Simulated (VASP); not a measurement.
# K3Cd (Fm-3m) in VASP: further runs

K3Cd is run at these levels: PBEsol; tasks: single point.

Program: VASP 6.6.1. These are calculated values, not measurements. Logs are shortened: lines on timing, memory, paths and dates and some standing lists are left out, and cuts for length are marked.

**1. The cell of the first run**

Symmetry: Fm-3m, No. 225, cubic system. The conventional cell has a = 9.064 Å, b = 9.064 Å, c = 9.064 Å, α = 90.00°, β = 90.00°, γ = 90.00°. Within 5.2 Å of K (site symmetry -43m) lie 10 K at 3.92 to 4.53 Å and 4 Cd at 3.92 Å. Within 5.2 Å of K (site symmetry m-3m) lie 8 K at 3.92 Å and 6 Cd at 4.53 Å. Within 5.2 Å of Cd (site symmetry m-3m) lie 14 K at 3.92 to 4.53 Å.

**2. Single point, PBEsol**

INCAR

```
  PREC = Accurate
  ENCUT = 520
  EDIFF = 1E-7
  ISMEAR = -1
  SIGMA = 0.05
  LREAL = F
  LASPH = T
  NELM = 80
  ALGO = Normal
  ISIF = 2
  LWAVE = F
  LCHARG = F
  GGA = PS
  NBANDS = 28
```

KPOINTS

```
regular mesh
0
Gamma
  5 5 5
```

POSCAR

```
K3Cd
1.0
    0.0000000000      4.5321817071      4.5321817071
    4.5321817071      0.0000000000      4.5321817071
    4.5321817071      4.5321817071      0.0000000000
K Cd
3 1
Direct
    0.2500000000      0.2500000000      0.2500000000
    0.7500000000      0.7500000000      0.7500000000
    0.5000000000      0.5000000000      0.5000000000
    0.0000000000      0.0000000000      0.0000000000
```

Potentials or basis: VASP PAW PBE potentials, release 64 (K_sv, Cd).

Started as:

```console
$ cat potpaw_PBE.64/K_sv/POTCAR potpaw_PBE.64/Cd/POTCAR > POTCAR
$ mpirun -np 1 vasp_std > vasp.out
```

OUTCAR:

```text
PREC = Accurate
   ENCUT = 520
   EDIFF = 1E-7
   ISMEAR = -1
   LREAL = F
   LASPH = T
   NELM = 80
   ISIF = 2
   GGA = PS

 ion  position               nearest neighbor table
   1  0.250  0.250  0.250-
   2  0.750  0.750  0.750-
   3  0.500  0.500  0.500-
   4  0.000  0.000  0.000-

  LATTYP: Found a face centered cubic cell.
 ALAT       =     9.0643634142

  Lattice vectors:

 A1 = (   0.0000000000,   4.5321817071,   4.5321817071)
 A2 = (   4.5321817071,   0.0000000000,   4.5321817071)
 A3 = (   4.5321817071,   4.5321817071,   0.0000000000)

Analysis of symmetry for initial positions (statically):
=====================================================================
 Subroutine PRICEL returns:
 Original cell was already a primitive cell.

 Routine SETGRP: Setting up the symmetry group for a
 face centered cubic supercell.

 Subroutine GETGRP returns: Found 48 space group operations
 (whereof 48 operations were pure point group operations)
 out of a pool of 48 trial point group operations.

The static configuration has the point symmetry O_h .

Analysis of symmetry for dynamics (positions and initial velocities):
=====================================================================
 Subroutine PRICEL returns:
 Original cell was already a primitive cell.

 Routine SETGRP: Setting up the symmetry group for a
 face centered cubic supercell.

 Subroutine GETGRP returns: Found 48 space group operations
 (whereof 48 operations were pure point group operations)
 out of a pool of 48 trial point group operations.

The dynamic configuration has the point symmetry O_h .

 Subroutine INISYM returns: Found 48 space group operations
 (whereof 48 operations are pure point group operations),
 and found     1 'primitive' translations

----------------------------------------------------------------------------------------

                                     Primitive cell

  volume of cell :     186.1881

  direct lattice vectors                    reciprocal lattice vectors
     0.000000000  4.532181707  4.532181707    -0.110322143  0.110322143  0.110322143
     4.532181707  0.000000000  4.532181707     0.110322143 -0.110322143  0.110322143
     4.532181707  4.532181707  0.000000000     0.110322143  0.110322143 -0.110322143

  length of vectors
[... 66 lines left out ...]
   LNONCOLLINEAR =      F non collinear calculations
   LSORBIT =      F    spin-orbit coupling
   LASPH  =      T    aspherical Exc in radial PAW
   ENCUT  =  520.0 eV  38.22 Ry    6.18 a.u.  11.92 11.92 11.92*2*pi/ulx,y,z
   NELM   =     80;   NELMIN=  2; NELMDL= -5     # of ELM steps
   EDIFF  = 0.1E-06   stopping-criterion for ELM
   LREAL  =      F    real-space projection
   EDIFFG = 0.1E-05   stopping-criterion for IOM
   NSW    =      0    number of steps for IOM
   IBRION =     -1    ionic relax: 0-MD 1-quasi-New 2-CG
   NFREE  =      0    steps in history (QN), initial steepest desc. (CG)
   ISIF   =      2    stress and relaxation
   ISYM   =      2    0-nonsym 1-usesym 2-fastsym
   POTIM  = 0.5000    time-step for ionic-motion
   TEBEG  =    0.0;   TEEND  =   0.0 temperature during run
   PSTRESS=    0.0 pullay stress
   NELECT =      39.0000    total number of electrons
   NUPDOWN=      -1.0000    fix difference up-down
   EMIN   =  10.00;   EMAX   =-10.00  energy-range for DOS
   EFERMI =   0.00;   METHOD = LEGACY
   ISMEAR =    -1;   SIGMA  =   0.05  broadening in eV -4-tet -1-fermi 0-gaus
   EFERMI_NEDOS =   21; number of points for ismear=-14 and -15
   IALGO  =     38    algorithm
   IMIX   =      4    mixing-type and parameters
     AMIX     =   0.40;   BMIX     =  1.00
     AMIX_MAG =   1.60;   BMIX_MAG =  1.00
  volume/ion in A,a.u.               =      46.55       314.11
  Fermi-wavevector in a.u.,A,eV,Ry     =   0.972252  1.837291 12.861245  0.945275
  Thomas-Fermi vector in A             =   2.102536
   LORBIT       =      0    0 simple, 1 ext, 2 COOP (PROOUT), +10 PAW based schemes
   GGA     = PS    functional components
   LHFCALC =     F    Hartree Fock is set to
   AEXX    =    0.0000 exact exchange contribution
   IVDW    =     0    specifies the selected vdW correction
   LEPSILON=     F    determine dielectric tensor
   LRPA    =     F    only Hartree local field effects (RPA)
 non-spin polarized calculation
  energy-cutoff  :      520.00
  volume of cell :      186.19
 maximum number of plane-waves:      5031
   NGX = 23   NGY = 23   NGZ = 23

 number of electron      38.9999999 magnetization

 Free energy of the ion-electron system (eV)
  ---------------------------------------------------
  ext. energy  EPLUGINS =         0.00000000
  ---------------------------------------------------
  free energy    TOTEN  =        -4.32470977 eV

  energy without entropy =       -4.30630939  energy(sigma->0) =       -4.31550958

 E-fermi :   0.6340     XC(G=0):  -7.1058

 val. band max:        0.5136508472   @ k =  -0.4000   0.2000   0.0000
 cond. band min:       0.7036398926   @ k =  -0.4000   0.4000   0.2000
 fundamental gap:      0.1899890454
 Fermi energy:         0.6340267520

 k-point     1 :       0.0000    0.0000    0.0000
  band No.  band energies     occupation
      1     -31.4290      2.00000
      2     -30.9889      2.00000
      3     -30.9830      2.00000
      4     -14.9991      2.00000
      5     -14.9991      2.00000
      6     -14.9991      2.00000
[... 299 lines left out ...]
     27       4.2259      0.00000
     28       4.5691      0.00000

------------------------ aborting loop because EDIFF is reached ----------------------------------------

  FORCE on cell =-STRESS in cart. coord.  units (eV):
  Direction    XX          YY          ZZ          XY          YZ          ZX
  --------------------------------------------------------------------------------------
  -------------------------------------------------------------------------------------
  Total        0.1673364      0.1673364      0.1673364     -0.0000000     -0.0000000      0.0000000
  in kB        1.4399556      1.4399556      1.4399556     -0.0000000     -0.0000000      0.0000000
  external PRESSURE =       1.4399556 kB  Pullay stress =       0.0000000 kB

 VOLUME and BASIS-vectors are now :
 -----------------------------------------------------------------------------
  energy-cutoff  :      520.00
  volume of cell :      186.19
      direct lattice vectors                 reciprocal lattice vectors
     0.000000000  4.532181707  4.532181707    -0.110322143  0.110322143  0.110322143
     4.532181707  0.000000000  4.532181707     0.110322143 -0.110322143  0.110322143
     4.532181707  4.532181707  0.000000000     0.110322143  0.110322143 -0.110322143

 POSITION                                       TOTAL-FORCE (eV/Angst)
 -----------------------------------------------------------------------------------
      2.26609      2.26609      2.26609        -0.000000     -0.000000     -0.000000
      6.79827      6.79827      6.79827         0.000000      0.000000      0.000000
      4.53218      4.53218      4.53218        -0.000000      0.000000      0.000000
      0.00000      0.00000      0.00000        -0.000000      0.000000      0.000000
 -----------------------------------------------------------------------------------
    total drift:                               -0.000000     -0.000000     -0.000000

  FREE ENERGIE OF THE ION-ELECTRON SYSTEM (eV)
  ---------------------------------------------------
  free  energy   TOTEN  =        -4.3247097665 eV

  energy  without entropy=       -4.3063093856  energy(sigma->0) =       -4.31550958
```

OSZICAR:

```text
N       E                     dE             d eps       ncg     rms          rms(c)
DAV:   1     0.286144634977E+03    0.28614E+03   -0.17852E+04   560   0.119E+03
DAV:   2     0.161490632551E+02   -0.27000E+03   -0.26450E+03   600   0.350E+02
DAV:   3    -0.349922845851E+01   -0.19648E+02   -0.19424E+02   888   0.771E+01
DAV:   4    -0.434599679083E+01   -0.84677E+00   -0.84486E+00   804   0.128E+01
DAV:   5    -0.439370959023E+01   -0.47713E-01   -0.47708E-01   820   0.227E+00    0.450E+00
DAV:   6    -0.433634560920E+01    0.57364E-01   -0.15445E-01   632   0.243E+00    0.289E+00
DAV:   7    -0.432461546662E+01    0.11730E-01   -0.49376E-02   860   0.116E+00    0.117E+00
DAV:   8    -0.432468102719E+01   -0.65561E-04   -0.74180E-03   716   0.425E-01    0.147E-01
DAV:   9    -0.432466660933E+01    0.14418E-04   -0.84665E-04   696   0.149E-01    0.603E-02
DAV:  10    -0.432471806464E+01   -0.51455E-04   -0.16034E-04   756   0.747E-02    0.296E-02
DAV:  11    -0.432471165779E+01    0.64069E-05   -0.19608E-05   708   0.272E-02    0.152E-02
DAV:  12    -0.432471055587E+01    0.11019E-05   -0.22623E-06   860   0.766E-03    0.526E-03
DAV:  13    -0.432470991783E+01    0.63804E-06   -0.13653E-07   536   0.208E-03    0.916E-04
DAV:  14    -0.432470971133E+01    0.20650E-06   -0.34671E-08   368   0.112E-03    0.402E-04
DAV:  15    -0.432470976646E+01   -0.55133E-07   -0.13032E-08   360   0.676E-04
   1 F= -.43247098E+01 E0= -.43155096E+01  d E =-.184004E-01
```

Wall time 70 s (1 thread of AMD EPYC 7R43 (Zen 3), shared host); peak memory 0.29 GiB.

What came out:

| Property | Result |
| --- | --- |
| Free energy | -4.3247 eV |
| Pressure | 0.1 GPa |
| Band gap on the k mesh | zero (an odd number of electrons rules out a gap without spin polarisation) |

Levels at points of the mesh, in eV from the Fermi level:
```tsv
k point	band 16	band 17	band 18	band 19	band 20	band 21	band 22	band 23
(0.00, 0.00, 0.00)	-8.55	-8.55	-4.05	0.82	0.82	0.82	0.99	2.07
```

Caveat: the PAW data sets were made with another functional, which shifts forces and pressure a little.

**3. Single point, PBEsol**

This run uses another cell than the first one, of 47.77 Å³/atom.

INCAR

```
PREC = Accurate ; ENCUT = 520
EDIFF = 1E-6 ; ISMEAR = -1
SIGMA = 0.05 ; LREAL = False
LASPH = True ; NELM = 80
ALGO = Normal ; ISIF = 2
LWAVE = False ; LCHARG = True
GGA = PS ; LELF = True
LVHAR = True ; NBANDS = 28
```

KPOINTS is that of step 2.

POSCAR

```
K3Cd
1.0
    0.0000000000      4.5715939610      4.5715939610
    4.5715939610      0.0000000000      4.5715939610
    4.5715939610      4.5715939610      0.0000000000
K Cd
3 1
Direct
    0.2500000000      0.2500000000      0.2500000000
    0.7500000000      0.7500000000      0.7500000000
    0.5000000000      0.5000000000      0.5000000000
    0.0000000000      0.0000000000      0.0000000000
```

Potentials or basis: VASP PAW PBE potentials, release 64 (K_sv, Cd).

Started as:

```console
$ cat potpaw_PBE.64/K_sv/POTCAR potpaw_PBE.64/Cd/POTCAR > POTCAR
$ mpirun -np 1 vasp_std > vasp.out
```

OUTCAR:

```text
PREC = Accurate
   ENCUT = 520
   EDIFF = 1E-6
   ISMEAR = -1
   LREAL = False
   LASPH = True
   NELM = 80
   ISIF = 2
   GGA = PS

 ion  position               nearest neighbor table
   1  0.250  0.250  0.250-
   2  0.750  0.750  0.750-
   3  0.500  0.500  0.500-
   4  0.000  0.000  0.000-

  LATTYP: Found a face centered cubic cell.
[... 488 lines left out ...]

  FORCE on cell =-STRESS in cart. coord.  units (eV):
  Direction    XX          YY          ZZ          XY          YZ          ZX
  --------------------------------------------------------------------------------------
  -------------------------------------------------------------------------------------
  Total       -0.0204062     -0.0204062     -0.0204062      0.0000000     -0.0000000      0.0000000
  in kB       -0.1710956     -0.1710956     -0.1710956      0.0000000     -0.0000000      0.0000000
  external PRESSURE =      -0.1710956 kB  Pullay stress =       0.0000000 kB

 VOLUME and BASIS-vectors are now :
 -----------------------------------------------------------------------------
  energy-cutoff  :      520.00
  volume of cell :      191.09
      direct lattice vectors                 reciprocal lattice vectors
     0.000000000  4.571593961  4.571593961    -0.109371043  0.109371043  0.109371043
     4.571593961  0.000000000  4.571593961     0.109371043 -0.109371043  0.109371043
     4.571593961  4.571593961  0.000000000     0.109371043  0.109371043 -0.109371043

 POSITION                                       TOTAL-FORCE (eV/Angst)
 -----------------------------------------------------------------------------------
      2.28580      2.28580      2.28580         0.000000      0.000000      0.000000
      6.85739      6.85739      6.85739        -0.000000     -0.000000     -0.000000
      4.57159      4.57159      4.57159        -0.000000     -0.000000     -0.000000
      0.00000      0.00000      0.00000        -0.000000     -0.000000     -0.000000
 -----------------------------------------------------------------------------------
    total drift:                               -0.000000     -0.000000     -0.000000

  FREE ENERGIE OF THE ION-ELECTRON SYSTEM (eV)
  ---------------------------------------------------
  free  energy   TOTEN  =        -4.3270765308 eV

  energy  without entropy=       -4.3081339809  energy(sigma->0) =       -4.31760526
```

OSZICAR:

```text
N       E                     dE             d eps       ncg     rms          rms(c)
DAV:   1     0.284349928840E+03    0.28435E+03   -0.17835E+04   560   0.119E+03
DAV:   2     0.156740539299E+02   -0.26868E+03   -0.26362E+03   584   0.350E+02
DAV:   3    -0.352396143677E+01   -0.19198E+02   -0.19041E+02   880   0.761E+01
DAV:   4    -0.434620525530E+01   -0.82224E+00   -0.82052E+00   788   0.126E+01
DAV:   5    -0.439190622093E+01   -0.45701E-01   -0.45695E-01   824   0.226E+00    0.432E+00
DAV:   6    -0.433814061126E+01    0.53766E-01   -0.14645E-01   648   0.236E+00    0.279E+00
DAV:   7    -0.432702895997E+01    0.11112E-01   -0.46758E-02   868   0.113E+00    0.110E+00
DAV:   8    -0.432701835004E+01    0.10610E-04   -0.68186E-03   716   0.414E-01    0.126E-01
DAV:   9    -0.432703538623E+01   -0.17036E-04   -0.68188E-04   700   0.135E-01    0.543E-02
DAV:  10    -0.432708727602E+01   -0.51890E-04   -0.15494E-04   780   0.732E-02    0.277E-02
DAV:  11    -0.432707845217E+01    0.88239E-05   -0.21142E-05   680   0.283E-02    0.123E-02
DAV:  12    -0.432707728803E+01    0.11641E-05   -0.27114E-06   712   0.761E-03    0.458E-03
DAV:  13    -0.432707653084E+01    0.75719E-06   -0.18024E-07   368   0.265E-03
   1 F= -.43270765E+01 E0= -.43176053E+01  d E =-.189425E-01
```

stdout:

```text
POSCAR found type information on POSCAR K Cd
 POSCAR found :  2 types and       4 ions
 scaLAPACK will be used
 -----------------------------------------------------------------------------
|                                                                             |
|                                                                             |
|     You enforced a specific xc type in the INCAR file but a different       |
|     I HOPE YOU KNOW WHAT YOU ARE DOING!                                     |
|                                                                             |
 -----------------------------------------------------------------------------

 LDA part: xc-table for (Slater+PW92), standard interpolation
 POSCAR, INCAR and KPOINTS ok, starting setup
 FFT: planning ... GRIDC
 FFT: planning ... GRID_SOFT
 FFT: planning ... GRID
 WAVECAR not read
 entering main loop
```

Wall time 84 s (1 thread of AMD EPYC 7R43 (Zen 3), shared host); peak memory 0.29 GiB.

Results:

| Item | Value |
| --- | --- |
| Free energy | -4.3271 eV |
| Pressure | 0.0 GPa |
| Band gap on the k mesh | zero (an odd number of electrons rules out a gap without spin polarisation) |

Levels at points of the mesh, in eV from the Fermi level:
| k point | band 15 | band 16 | band 17 | band 18 | band 19 | band 20 | band 21 | band 22 | band 23 | band 24 |
| --- | --- | --- | --- | --- | --- | --- | --- | --- | --- | --- |
| (0.00, 0.00, 0.00) | -8.55 | -8.55 | -8.55 | -4.00 | 0.83 | 0.83 | 0.83 | 0.91 | 2.09 | 2.09 |

Caveat: the PAW data sets were made with another functional, which shifts forces and pressure a little.

(Continued in part 2 of 2.)

The gap in the log of VASP goes by the Fermi energy; the results here count the filled bands.